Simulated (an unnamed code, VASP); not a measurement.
# Cross-check of LaNi2Ge2 between VASP and the unnamed code, part 2 of 2

One calculation is typed for both programs; each brings its own data sets. How far apart do they land? The cell is taken from a series of runs on this material, whose earlier steps may have relaxed, scaled, displaced or heated it; both programs get it as it stands.

VASP 6.6.1 and the unnamed code.

So far: Set-up; VASP: zone-centre phonons, PBEsol with D3(BJ).

### Step 3. The unnamed code: zone-centre phonons, PBEsol with D3(BJ)

Level of this step: the unnamed code beside VASP: Kohn-Sham DFT, plane waves, PBEsol with D3(BJ) (unnamed code).

The unnamed code runs on its default PAW (the set named soft_2) files.

The same cell, functional, mesh and smearing now go to the unnamed code, which takes its cutoff from its data sets.

input.yaml reads:

```yaml
crystal:
  lattice:
    - [-2.0534694082, 2.0534694082, 4.8341262063]
    - [2.0534694082, -2.0534694082, 4.8341262063]
    - [2.0534694082, 2.0534694082, -4.8341262063]
  atoms:
    - { symbol: La, position: [0.0, 0.0, 0.0] }
    - { symbol: Ni, position: [0.25, 0.75, 0.5] }
    - { symbol: Ni, position: [0.75, 0.25, 0.5] }
    - { symbol: Ge, position: [0.6333327697, 0.6333327697, 0.0] }
    - { symbol: Ge, position: [0.3666672303, 0.3666672303, 0.0] }
kpoints:
  mp_grid: { grid: [12, 12, 12] }
hamiltonian:
  xc: pbesol
  dispersion: d3bj
scf:
  occupations: { method: methfessel_paxton, width: 0.15 }
output:
  eigenvalues: true
phonons:
  method: dfpt
```

The run is started by

```
> dft run input.yaml --threads 16 --pin off --max-ram 61440MiB --backend cuda --events-out ev --progress --plain --runs-dir out
```

Numbers of over 12 decimals in the logs are rounded to 6 here.

Log:

```text
zone centre: on kpoints.mp_grid the ground state, and the responses unless they are solved on pairs of k-points, stand on 280 of the mesh's 1728 k-points, reduced under 4 symmetry operations, with k and −k counted as one. Each operation leaves every solved displacement unchanged or reverses it
Engine: dft, aarch64-unknown-linux-gnu
Pseudopotentials: kind: paw
Pseudopotential: La, paw, valence charge 11, recommended cutoff 420 eV (normal), La.paw
Pseudopotential: Ni, paw, valence charge 18, recommended cutoff 420 eV (normal), Ni.paw
Pseudopotential: Ge, paw, valence charge 14, recommended cutoff 420 eV (normal), Ge.paw
Functional definition: PBEsol
  exchange = pbesol_x
  correlation = pbesol_c
device memory: the entry about to start is reckoned to put 17.5 GiB on a device that reports 182.5 GiB free
GPU FFT provider: cuFFT
GPU libraries: cuBLAS 13.8.1, cuFFT 12.4.0, cuSOLVER 12.3.2
GPU matrix products: emulated (plane waves: as basis.precision tells), large ones in fixed point in workspaces of 1.00 GiB
Crystal: 5 atoms, lattice volume = 81.537 Å³
Basis set: ecut = 420 eV, 1629 PW (Γ), exchange–correlation on 80×80×80 points (8 copies of the dense FFT grid, shifted against one another)
Bands: 45, of which v1, the nominal top of the filled ones, is band 38 counted from 1 (37 counted from 0)
Symmetry: 16 space group operations
k-points: 280 of 1728 (irreducible under 4 space group operations, time reversal used)
Non-local potential: La, projectors of the file, l = 0: 3, l = 1: 2, l = 2: 2, l = 3: 3
Non-local potential: Ni, projectors of the file, l = 0: 3, l = 1: 2, l = 2: 3, l = 3: 1
Non-local potential: Ge, projectors of the file, l = 0: 2, l = 1: 2, l = 2: 3, l = 3: 1
PAW form: soft (Blöchl's): semilocal exchange-correlation on the pseudo side does not see the compensation charge
PAW frozen core: La, regenerated for the run's functional, and the local potential with it (the file was generated under x = pbe(κ = 0.804, μ = 0.219515), c = pbe(β = 0.066725))
PAW frozen core: Ni, regenerated for the run's functional, and the local potential with it (the file was generated under x = pbe(κ = 0.804, μ = 0.219515), c = pbe(β = 0.066725))
PAW frozen core: Ge, regenerated for the run's functional, and the local potential with it (the file was generated under x = pbe(κ = 0.804, μ = 0.219515), c = pbe(β = 0.066725))
PAW one-centre angular grid: La, 590 points (default); XC on 64 Gauss nodes
PAW one-centre angular grid: Ni, 590 points (default); XC on 64 Gauss nodes
PAW one-centre angular grid: Ge, 590 points (default); XC on 64 Gauss nodes
Initial density: superposition of atomic densities (neutral atoms: chi_scale 0, normalization atom), corrected by the library's trained network
Initial wavefunctions: pseudopotential atomic-orbital guess
GPU buffer pool allocated for 64000 grid points (all kernels)
GPU transforms: local potential and band sums: pruned to the plane-wave sphere, on 40×40×40
Functional: x = pbesol(κ = 0.804, μ = 0.123457), c = pbesol(β = 0.046)
SCF iter   1: F=—  HF=-26284.107285 eV  |F-HF|=—  |Δ(HF+E_count)|=         —  Δρ=1.42e-2  dr2=1.02e-1  ethr=1.77e-3  ⟨swp⟩=4.9  Hψ=46110  notcnv=0
preconditioner: auto → Kerker (q_TF=auto, 2.691 Å⁻¹)  [metal: Δε(μ)=0.002 eV  Ē_g=13.985 eV  σ=0.150 eV  W_gap=0.01  n_scr=32 (ndim 8)  ℏωp=31.0 eV  f_vac=0.000  D(μ)=4.52/eV (n_scr^D=36)]
SCF iter   2: F=—  HF=-26284.094699 eV  |F-HF|=—  |Δ(HF+E_count)|=   1.26e-2  S|Δr|=    0.00e0  Δρ=2.44e-3  dr2=3.08e-3  ethr=1.36e-4  ⟨swp⟩=2.0  Hψ=24828  notcnv=0  defer=3
SCF iter   3: F=—  HF=-26284.094500 eV  |F-HF|=—  |Δ(HF+E_count)|=   1.99e-4  S|Δr|=    0.00e0  Δρ=9.67e-4  dr2=5.51e-4  ethr=4.11e-6  ⟨swp⟩=1.9  Hψ=13595  notcnv=0  defer=3
SCF iter   4: F=—  HF=-26284.094551 eV  |F-HF|=—  |Δ(HF+E_count)|=   5.09e-5  S|Δr|=    0.00e0  Δρ=2.31e-4  dr2=4.38e-5  ethr=7.34e-7  ⟨swp⟩=2.0  Hψ=20480  notcnv=0  defer=3
SCF iter   5: F=—  HF=-26284.094190 eV  |F-HF|=—  |Δ(HF+E_count)|=   3.61e-4  S|Δr|=    0.00e0  Δρ=1.55e-4  dr2=1.95e-5  ethr=5.84e-8  ⟨swp⟩=2.0  Hψ=21514  notcnv=0  defer=3
SCF iter   6: F=—  HF=-26284.094186 eV  |F-HF|=—  |Δ(HF+E_count)|=   3.54e-6  S|Δr|=    0.00e0  Δρ=5.87e-5  dr2=2.01e-6  ethr=2.60e-8  ⟨swp⟩=2.0  Hψ=20660  notcnv=0  defer=3
SCF iter   7: F=—  HF=-26284.094541 eV  |F-HF|=—  |Δ(HF+E_count)|=   3.55e-4  S|Δr|=    0.00e0  Δρ=1.25e-5  dr2=1.71e-7  ethr=2.69e-9  ⟨swp⟩=2.2  Hψ=20507  notcnv=0  defer=3
SCF iter   8: F=—  HF=-26284.094541 eV  |F-HF|=—  |Δ(HF+E_count)|=   2.37e-8  S|Δr|=    0.00e0  Δρ=3.07e-6  dr2=1.43e-8  ethr=2.28e-10  ⟨swp⟩=2.6  Hψ=22003  notcnv=0  defer=3
SCF iter   9: F=—  HF=-26284.094541 eV  |F-HF|=—  |Δ(HF+E_count)|=   4.36e-9  S|Δr|=    0.00e0  Δρ=1.33e-6  dr2=1.56e-9  ethr=1.90e-11  ⟨swp⟩=2.0  Hψ=17999  notcnv=0  defer=3
SCF iter  10: F=—  HF=-26284.094541 eV  |F-HF|=—  |Δ(HF+E_count)|=  2.91e-10  S|Δr|=    0.00e0  Δρ=2.02e-7  dr2=4.47e-11  ethr=2.08e-12  ⟨swp⟩=2.0  Hψ=21219  notcnv=0  defer=3
SCF iter  11: F=—  HF=-26284.094541 eV  |F-HF|=—  |Δ(HF+E_count)|=  1.46e-11  S|Δr|=    0.00e0  Δρ=1.63e-7  dr2=1.74e-11  ethr=1.00e-12  ⟨swp⟩=10.9  Hψ=65676  notcnv=0
SCF iter  12: F=-26284.094541 eV  HF=-26284.094541 eV  |F-HF|=1.09e-11  |Δ(HF+E_count)|=  3.64e-12  S|Δr|=    0.00e0  Δρ=4.44e-8  dr2=1.27e-12  ethr=1.00e-12  ⟨swp⟩=6.0  Hψ=56394  notcnv=0
SCF 1 converged in 12 iterations: F = -26284.094541 eV  dr2 = 1.27e-12
  greatest PAW one-centre occupation: 1.001 electrons in one spin orbital (limit 2), on the Ni atom at site 2 (counted from 0), in its partial waves of l = 1
device memory: the entry about to start is reckoned to put 0.1 GiB (of the 0.6 GiB reckoned in all, the device holds 0.5 GiB already) on a device that reports 182.0 GiB free
device memory: the entry about to start is reckoned to put 9.1 GiB on a device that reports 182.0 GiB free
NSCF: frozen V_eff on 163 k-points, pencils in batches of 32, up to order 180
device memory: the entry about to start is reckoned to put 9.1 GiB on a device that reports 182.0 GiB free
NSCF: frozen V_eff on 163 k-points
device memory: the entry about to start is reckoned to put 11.0 GiB (of the 11.4 GiB reckoned in all, the device holds 0.3 GiB already) on a device that reports 181.6 GiB free
DFPT response loops at q = (0, 0, 0) (fractional): preconditioner auto → Kerker (q_TF=auto, 2.691 Å⁻¹) (partly filled bands, converged f_vac=0.000); β = 1.00, the filter's whole step (`scf.mixing.beta` (0.50) is not read by the response loops under this deck's `scf.mixing.preconditioner`; to damp them name `kerker` or `kerker_dos`, under which they read `scf.mixing.beta`, and type it under 1.00, their step now; both keys bind the ground state too); Anderson in place of MSR1; while a model of the screening serves, it and β = 1 on shorter waves in the place of filter and β
SCF converged after 12 iterations
Stability not checked: this state was not tested for a lower state beside it, because cold or Methfessel-Paxton smearing, or corrected tetrahedra, fill the levels in a way that the test cannot read (fill_not_monotonic; see scf.lower_state_search)
Free energy (F): -26284.094541 eV
Harris-Foulkes:  -26284.094541 eV  (|F-HF|=1.09e-11)
Internal energy: -26284.092884 eV  (E = F + TS)
E sigma→0 (E₀):  -26284.094127 eV
Entropy (-TS):   -0.001657 eV (-0.331 meV/atom)
Fermi energy:    14.834264 eV
--- Per-component energies (eV) ---
  E_band       = -791.744476
  E_kinetic    = 993.115986
  E_local      = -13787.220895  (includes V_loc(G=0)·N_el)
  E_nonlocal   = 2216.706672
  E_hartree    = 6019.296756
  E_xc         = -462.385412
  E_vxc        = -502.177080  (∫ρ·V_xc dr)
  E_paw        = -12483.465758  (= ΣΔE_a)
  E_vpaw       = -1750.764166  (= ΣTr[D̂ρ^β])
  E_aug_tail   = 0.001649  (compensation charges beyond the density's cutoff)
  E_ewald      = -8780.264750
  E_disp       = -2.277091  (pairwise vdW)
  E_core_change = 2.399960  (= ΣΔE_core)
  E_smearing   = -0.001657  (= −TS)
  E_closure    = -0.000000  (closes the sum)
  Σ components = -26284.094541   (vs F -26284.094541, Δ=0.00e0)
--- Band table (eV; the first three rows and the last of 280) ---
  k-point 0: bands = [... 34 lower, 13.5445, 13.5716, 14.0633, 14.3297, 16.3085, 16.3085, 16.9016, 17.6555, ... 3 higher]
  k-point 1: bands = [... 34 lower, 13.5233, 13.5563, 14.1950, 14.3315, 15.7803, 16.5010, 17.1269, 17.6554, ... 3 higher]
  k-point 2: bands = [... 34 lower, 13.4793, 13.8649, 14.3109, 14.3773, 15.1141, 16.9251, 17.4849, 17.6485, ... 3 higher]
  k-point 279: bands = [... 34 lower, 14.0775, 14.0775, 15.2530, 15.9483, 17.0676, 17.1624, 17.4075, 17.4075, ... 3 higher]
--- Phonons (Γ-DFPT): 6 representative perturbations + reference (Σ response iterations 32) ---
  ASR residual: 4.302e-5 → 0.000e0 eV/Å²; symmetrization residual: 1.138e-9 eV/Å²
  pairwise dispersion correction: d3bj (s6 = 1.0, s8 = 2.9491, a1 = 0.4466, a2_bohr = 6.1742), with the weights of each atom's references fixed at the reference crystal's, and the forces and stress that the weights' published response gives there kept as a pressure on the atom's counted neighbours (hamiltonian.dispersion)
  ASR residual per site (eV/Å²): 4.30e-5 3.18e-5 3.18e-5 7.15e-6 7.15e-6
  Γ frequencies (cm⁻¹): 0.00 0.00 0.00 25.86 25.86 141.21 142.29 142.29 172.41 216.94 229.01 256.20 256.20 256.95 256.95
  non-analytic LO–TO correction: not included (Born effective charges unavailable; polar crystals: no LO–TO splitting at Γ)
```

It took 7.9 s on 1 × NVIDIA GB200 with 16 threads of Arm Neoverse V2, shared host; peak memory 4.8 GiB.

### Step 4. Differences

Known differences besides the potentials themselves: the data sets hold 75 valence electrons in the unnamed code (on its default PAW (the set named soft_2) files) and 59 in VASP; the cutoff is 420 eV in the unnamed code and 600 eV in VASP; the unnamed code makes its cores anew for this functional, VASP keeps those of its PBE data sets; the unnamed code takes the dispersion share of the force constants at frozen C6 weights, VASP differentiates the full forces; VASP uses finite displacements, the unnamed code perturbation theory. Total energies have different zeros and are not compared.

The two programs side by side:

```tsv
quantity	unnamed code	VASP	difference
optical mode 1 to 2 (cm⁻¹)	25.9	30.7	-4.8
optical mode 3 (cm⁻¹)	141.2	140.9	+0.19 %
optical mode 4 to 5 (cm⁻¹)	142.3	142.3	-0.01 %
optical mode 6 (cm⁻¹)	172.4	171.9	+0.29 %
optical mode 7 (cm⁻¹)	216.9	216.6	+0.14 %
optical mode 8 (cm⁻¹)	229.0	229.0	+0.02 %
optical mode 9 to 10 (cm⁻¹)	256.2	257.3	-0.42 %
optical mode 11 to 12 (cm⁻¹)	256.9	257.5	-0.22 %
```

Modes are paired by rising frequency, not by their patterns, so a pair may set unlike modes beside each other; they are those without the splitting of longitudinal modes.

### Step 5. What came out

```
r.m.s. difference of the optical zone-centre modes, each program's sorted by frequency (zone-centre phonons, PBEsol with D3(BJ)) : 2.0 cm⁻¹
```

In words: The r.m.s. difference of the optical zone-centre modes, each program's sorted by frequency is 2.0 cm⁻¹ (zone-centre phonons, PBEsol with D3(BJ)). The data sets hold unlike numbers of valence electrons (75 in the unnamed code and 59 in VASP), so part of the differences may come from the potentials. How closely two codes agree says nothing of how well the functional describes the real material.

[Lines on the potential files, build, host, timing and source positions are cut from VASP's logs without a mark.]

[Logs are printed without paths, hosts, clocks, repeated set-up lines and the standing remarks that a program may print on its own settings, such as how far it seeks lower states.]

[Hosts, paths, dates, database ids (printed as entryN), source tags and the programs' standing remarks are cut or masked in the printed files.]

[VASP runs that did not converge can be left out without a line of their own.]
